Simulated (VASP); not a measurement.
# FeO (R-3m) in VASP: electric field gradients with LDA+U

Aim: the electric field gradients of FeO with LDA+U.

Program: VASP 6.6.1. These are calculated values, not measurements. Logs are shortened: lines on timing, memory, paths and dates and some standing lists are left out, and cuts for length are marked.

### 1 The cell of the first run

It takes space group R-3m (No. 166, trigonal). Conventional cell: a = 3.038 Å, b = 3.038 Å, c = 7.559 Å, α = 90.00°, β = 90.00°, γ = 120.00°. Within 2.9 Å of Fe (site symmetry -3m) lie 6 O at 2.16 Å. Within 2.9 Å of O (site symmetry -3m) lie 6 Fe at 2.16 Å.

### 2 Electric field gradients, LDA+U, collinear spin, ferromagnetic start

Contents of INCAR:

```
SYSTEM = FeO
ALGO     = Normal         ! electronic algorithm
EDIFF    = 1E-8           ! SCF threshold, eV
ENCUT    = 520            ! plane-wave cutoff, eV
GGA      = CA             ! functional
ISIF     = 2              ! what is computed and relaxed
ISMEAR   = -1             ! smearing method
ISPIN    = 2              ! spin polarisation
LASPH    = .True.         ! aspherical terms in the spheres
LCHARG   = .False.        ! write CHGCAR
LDAU     = .True.         ! DFT+U
LDAUJ    = 0 0          
LDAUL    = 2 -1           ! shell
LDAUPRINT= 1            
LDAUTYPE = 2            
LDAUU    = 3 0            ! U, eV
LEFG     = .True.       
LMAXMIX  = 4              ! l up to which the mixer works
LORBIT   = 11             ! projections on sites
LREAL    = .False.        ! projectors in reciprocal space
LWAVE    = .False.        ! write WAVECAR
MAGMOM   = 3.5 3.5 0 0    ! initial moments
NBANDS   = 26             ! bands
NELM     = 150            ! most SCF steps
PREC     = Accurate       ! precision mode
SIGMA    = 0.02           ! smearing width, eV
```

Contents of KPOINTS:

```
k-points
0
Gamma
  5 10 10
  0 0 0
```

Contents of POSCAR:

```
FeO
1.0
    3.0376418046      1.7537833136      5.0391545692
   -1.5188209023      0.8768916568      2.5195772846
    0.0000000000     -1.7537833136      2.5195772846
Fe O
2 2
Direct
    0.0000000000      0.0000000000      0.0000000000
    0.5000000000      0.0000000000      0.0000000000
    0.2500000000      0.5000000000      0.5000000000
    0.7500000000      0.5000000000      0.5000000000
```

Potentials or basis: VASP PAW LDA potentials, release 64 (Fe, O).

Launch:

```bash
$ cat potpaw_LDA.64/Fe/POTCAR potpaw_LDA.64/O/POTCAR > POTCAR
$ mpirun -np 1 vasp_std > vasp.out
```

OUTCAR:

```text
SYSTEM = FeO
   EDIFF = 1E-8
   ENCUT = 520
   GGA = CA
   ISIF = 2
   ISMEAR = -1
   ISPIN = 2
   LASPH = .True.
   LORBIT = 11
   LREAL = .False.
   NELM = 150
   PREC = Accurate

 ion  position               nearest neighbor table
   1  0.000  0.000  0.000-   4 2.16   4 2.16   3 2.16   3 2.16   4 2.16   3 2.16   2 3.04   2 3.04
                             2 3.04   2 3.04   2 3.07   2 3.07
   2  0.500  0.000  0.000-   3 2.16   3 2.16   4 2.16   4 2.16   4 2.16   3 2.16   1 3.04   1 3.04
                             1 3.04   1 3.04   1 3.07   1 3.07
   3  0.250  0.500  0.500-   1 2.16   1 2.16   2 2.16   2 2.16   2 2.16   1 2.16
   4  0.750  0.500  0.500-   2 2.16   2 2.16   1 2.16   1 2.16   2 2.16   1 2.16

  LATTYP: Found a base centered monoclinic cell.
 ALAT       =     5.3356194283
 B/A-ratio  =     0.5693138061
 C/A-ratio  =     0.9860804376
 COS(beta)  =    -0.3286934792

  Lattice vectors:

 A1 = (  -1.5188209023,   0.8768916568,   2.5195772846)
 A2 = (   0.0000000000,  -1.7537833136,   2.5195772846)
 A3 = (   4.5564627069,   2.6306749704,   0.0000000000)

Analysis of symmetry for initial positions (statically):
=====================================================================
 Subroutine PRICEL returns following result:

  LATTYP: Found a trigonal (rhomboedric) cell.
 ALAT       =     3.0698575869
 COS(alpha) =     0.5104391626
[... 12 lines left out ...]
 Subroutine GETGRP returns: Found  4 space group operations
 (whereof  4 operations were pure point group operations)
 out of a pool of  4 trial point group operations.

The static configuration has the point symmetry C_2h.

Analysis of symmetry for dynamics (positions and initial velocities):
=====================================================================
 Subroutine PRICEL returns following result:

  LATTYP: Found a trigonal (rhomboedric) cell.
 ALAT       =     3.0698575869
 COS(alpha) =     0.5104391626
[... 12 lines left out ...]
 Subroutine GETGRP returns: Found  4 space group operations
 (whereof  4 operations were pure point group operations)
 out of a pool of  4 trial point group operations.

The dynamic configuration has the point symmetry C_2h.

Analysis of structural, dynamic, and magnetic symmetry:
=====================================================================
 Subroutine PRICEL returns following result:

  LATTYP: Found a trigonal (rhomboedric) cell.
 ALAT       =     3.0698575869
 COS(alpha) =     0.5104391626
[... 12 lines left out ...]
 Subroutine GETGRP returns: Found  4 space group operations
 (whereof  4 operations were pure point group operations)
 out of a pool of  4 trial point group operations.

The overall configuration has the point symmetry C_2h.

 Subroutine INISYM returns: Found  4 space group operations
 (whereof  4 operations are pure point group operations),
 and found     2 'primitive' translations

----------------------------------------------------------------------------------------

                                     Primitive cell

  volume of cell :      20.1341

  direct lattice vectors                    reciprocal lattice vectors
     1.518820902  0.876891657  2.519577285     0.329202738  0.190065290  0.132297324
    -1.518820902  0.876891657  2.519577285    -0.329202738  0.190065290  0.132297324
     0.000000000 -1.753783314  2.519577285     0.000000000 -0.380130579  0.132297324

  length of vectors
     3.069857587  3.069857587  3.069857587     0.402494521  0.402494521  0.402494521

  position of ions in fractional coordinates (direct lattice)
     0.000000000  0.000000000  0.000000000
[... 195 lines left out ...]
  o =  0.1304  v =  0.0000  0.0000  0.0000  0.0000  0.0000  0.2782  0.7195  0.0000 -0.4154 -0.4819      0.0000  0.0000  0.0000  0.0000  0.0000  0.0000  0.0000  0.0000  0.0000  0.0000
  o =  0.3165  v =  0.0000  0.0000  0.0000  0.0000  0.0000 -0.7195 -0.2782 -0.0024 -0.4819 -0.4154      0.0000  0.0000  0.0000  0.0000  0.0000  0.0000  0.0000  0.0000  0.0000  0.0000
  o =  0.3166  v =  0.0000  0.0000  0.0000  0.0000  0.0000 -0.4154  0.4819 -0.0000 -0.2782  0.7195      0.0000  0.0000  0.0000  0.0000  0.0000  0.0000  0.0000  0.0000  0.0000  0.0000
  o =  0.3199  v =  0.0000  0.0000  0.0000  0.0000  0.0000 -0.0017 -0.0007  1.0000 -0.0012 -0.0010      0.0000  0.0000  0.0000  0.0000  0.0000  0.0000  0.0000  0.0000  0.0000  0.0000
  o =  0.9617  v = -0.4111  0.4930 -0.0000 -0.2846  0.7120  0.0000  0.0000  0.0000  0.0000  0.0000      0.0000  0.0000  0.0000  0.0000  0.0000  0.0000  0.0000  0.0000  0.0000  0.0000
  o =  0.9617  v = -0.7120 -0.2846 -0.0033 -0.4930 -0.4111  0.0000  0.0000  0.0000  0.0000  0.0000      0.0000  0.0000  0.0000  0.0000  0.0000  0.0000  0.0000  0.0000  0.0000  0.0000
  o =  0.9620  v = -0.0024 -0.0009  1.0000 -0.0016 -0.0014  0.0000  0.0000  0.0000  0.0000  0.0000      0.0000  0.0000  0.0000  0.0000  0.0000  0.0000  0.0000  0.0000  0.0000  0.0000
  o =  1.0084  v = -0.4930  0.4111 -0.0000  0.7120 -0.2846  0.0000  0.0000  0.0000  0.0000  0.0000      0.0000  0.0000  0.0000  0.0000  0.0000  0.0000  0.0000  0.0000  0.0000  0.0000
  o =  1.0084  v =  0.2846  0.7120 -0.0000 -0.4111 -0.4930  0.0000  0.0000  0.0000  0.0000  0.0000      0.0000  0.0000  0.0000  0.0000  0.0000  0.0000  0.0000  0.0000  0.0000  0.0000

 number of electron      27.9999998 magnetization       8.0039946

 Free energy of the ion-electron system (eV)
  ---------------------------------------------------
  ext. energy  EPLUGINS =         0.00000000
  ---------------------------------------------------
  free energy    TOTEN  =       -29.68593392 eV

  energy without entropy =      -29.68211911  energy(sigma->0) =      -29.68402652

 E-fermi :   6.1523     XC(G=0): -12.5882

 val. band max:        6.1499201242   @ k =  -0.2000   0.3000   0.0000
 cond. band min:       6.1524769823   @ k =  -0.2000   0.1000   0.1000
 fundamental gap:      0.0025568581
 Fermi energy:         6.1523338264

 spin component 1

 k-point     1 :       0.0000    0.0000    0.0000
  band No.  band energies     occupation
      1     -14.4013      1.00000
      2     -13.1478      1.00000
      3      -3.0808      1.00000
      4      -1.5804      1.00000
      5      -1.4896      1.00000
      6       0.6205      1.00000
[... 1385 lines left out ...]
     25      19.0625      0.00000
     26      21.1276      0.00000

 [... further k-points ...]

------------------------ aborting loop because EDIFF is reached ----------------------------------------

  FORCE on cell =-STRESS in cart. coord.  units (eV):
  Direction    XX          YY          ZZ          XY          YZ          ZX
  --------------------------------------------------------------------------------------
  -------------------------------------------------------------------------------------
  Total       -3.9931738     -3.9932872     -4.3765325      0.0000982     -0.0000058     -0.0000100
  in kB     -158.8793157   -158.8838279   -174.1322896      0.0039077     -0.0002296     -0.0003984
  external PRESSURE =    -163.9651444 kB  Pullay stress =       0.0000000 kB

 VOLUME and BASIS-vectors are now :
 -----------------------------------------------------------------------------
  energy-cutoff  :      520.00
  volume of cell :       40.27
      direct lattice vectors                 reciprocal lattice vectors
     3.037641805  1.753783314  5.039154569     0.164601369  0.095032645  0.066148662
    -1.518820902  0.876891657  2.519577285    -0.329202738  0.190065290  0.132297324
     0.000000000 -1.753783314  2.519577285     0.000000000 -0.380130579  0.132297324

 POSITION                                       TOTAL-FORCE (eV/Angst)
 -----------------------------------------------------------------------------------
      0.00000      0.00000      0.00000        -0.000000      0.000000     -0.000000
      1.51882      0.87689      2.51958         0.000000     -0.000000     -0.000000
      0.00000      0.00000      3.77937         0.000000      0.000000      0.000000
      1.51882      0.87689      6.29894        -0.000000      0.000000      0.000000
 -----------------------------------------------------------------------------------
    total drift:                               -0.000000     -0.000000      0.000000

  FREE ENERGIE OF THE ION-ELECTRON SYSTEM (eV)
  ---------------------------------------------------
  free  energy   TOTEN  =       -29.6859339152 eV

  energy  without entropy=      -29.6821191149  energy(sigma->0) =      -29.68402652

 Electric field gradients (V/A^2)
---------------------------------------------------------------------
 ion       V_xx      V_yy      V_zz      V_xy      V_xz      V_yz
---------------------------------------------------------------------
   1      -0.413    -0.410     0.823    -0.002     0.006     0.003
   2      -0.413    -0.410     0.823    -0.002     0.006     0.003
   3      -1.609    -1.608     3.217    -0.000     0.001     0.000
   4      -1.609    -1.608     3.217    -0.000     0.001     0.000
---------------------------------------------------------------------

 Electric field gradients after diagonalization (V/A^2)
 (convention: |V_zz| > |V_xx| > |V_yy|)
----------------------------------------------------------------------
 ion       V_xx      V_yy      V_zz     asymmetry (V_yy - V_xx)/ V_zz
----------------------------------------------------------------------
   1      -0.414    -0.409     0.823       0.007
   2      -0.414    -0.409     0.823       0.007
   3      -1.609    -1.608     3.217       0.000
   4      -1.609    -1.608     3.217       0.000
----------------------------------------------------------------------

           NMR quadrupolar parameters

 Cq : quadrupolar parameter    Cq=e*Q*V_zz/h
 eta: asymmetry parameters     (V_yy - V_xx)/ V_zz
 Q  : nuclear electric quadrupole moment in mb (millibarn)
----------------------------------------------------------------------
 ion       Cq(MHz)       eta       Q (mb)
----------------------------------------------------------------------
   1       0.002       0.007       1.000
   2       0.002       0.007       1.000
   3       0.008       0.000       1.000
   4       0.008       0.000       1.000
----------------------------------------------------------------------

 total charge

# of ion       s       p       d       tot
------------------------------------------
    1        0.297   0.367   6.093   6.757
    2        0.297   0.367   6.093   6.757
    3        1.541   3.424   0.000   4.965
    4        1.541   3.424   0.000   4.965
--------------------------------------------------
tot          3.676   7.582  12.186  23.444

 magnetization (x)

# of ion       s       p       d       tot
------------------------------------------
    1        0.023   0.020   3.685   3.728
    2        0.023   0.020   3.685   3.728
    3        0.024   0.219   0.000   0.243
    4        0.024   0.219   0.000   0.243
--------------------------------------------------
tot          0.094   0.477   7.371   7.942
```

Wall time 5.7 min (1 thread of Intel Xeon Platinum 8375C at 2.90GHz (Ice Lake), shared host); peak memory 0.32 GiB.

What came out:

- Free energy: -29.6859 eV
- Pressure: -16.4 GPa
- Band gap on the k mesh: zero (filled and empty bands overlap)
- Net moment: 8.00 μB per cell
- Site moments: Fe +3.73; O +0.24 μB
- Largest electric field gradient by atom: Fe +0.8; O +3.2 V/Å²
- Valence electrons inside the program's atomic spheres: Fe 6.76; O 4.96

Electric field gradients, principal values (V/Å²):
| atom | least | middle | greatest (by size) |
| --- | --- | --- | --- |
| 1 Fe | -0.409 | -0.414 | 0.823 |
| 2 Fe | -0.409 | -0.414 | 0.823 |
| 3 O | -1.608 | -1.609 | 3.217 |
| 4 O | -1.608 | -1.609 | 3.217 |

Eigenvalues of the final occupation matrices:
```tsv
site	spin	trace	eigenvalues
site 1 d	1	4.90	0.96 0.96 0.96 1.01 1.01
site 1 d	2	1.21	0.13 0.13 0.32 0.32 0.32
site 2 d	1	4.90	0.96 0.96 0.96 1.01 1.01
site 2 d	2	1.21	0.13 0.13 0.32 0.32 0.32
```

Caveat: the cell stands under tension; without QUAD_EFG the Cq values of the log hold for a quadrupole moment of 1 mb, not for the nuclei; only a ferromagnetic start was run, and an antiferromagnetic order may lie lower in energy. The state reached can hang on the start; a lower one may exist.
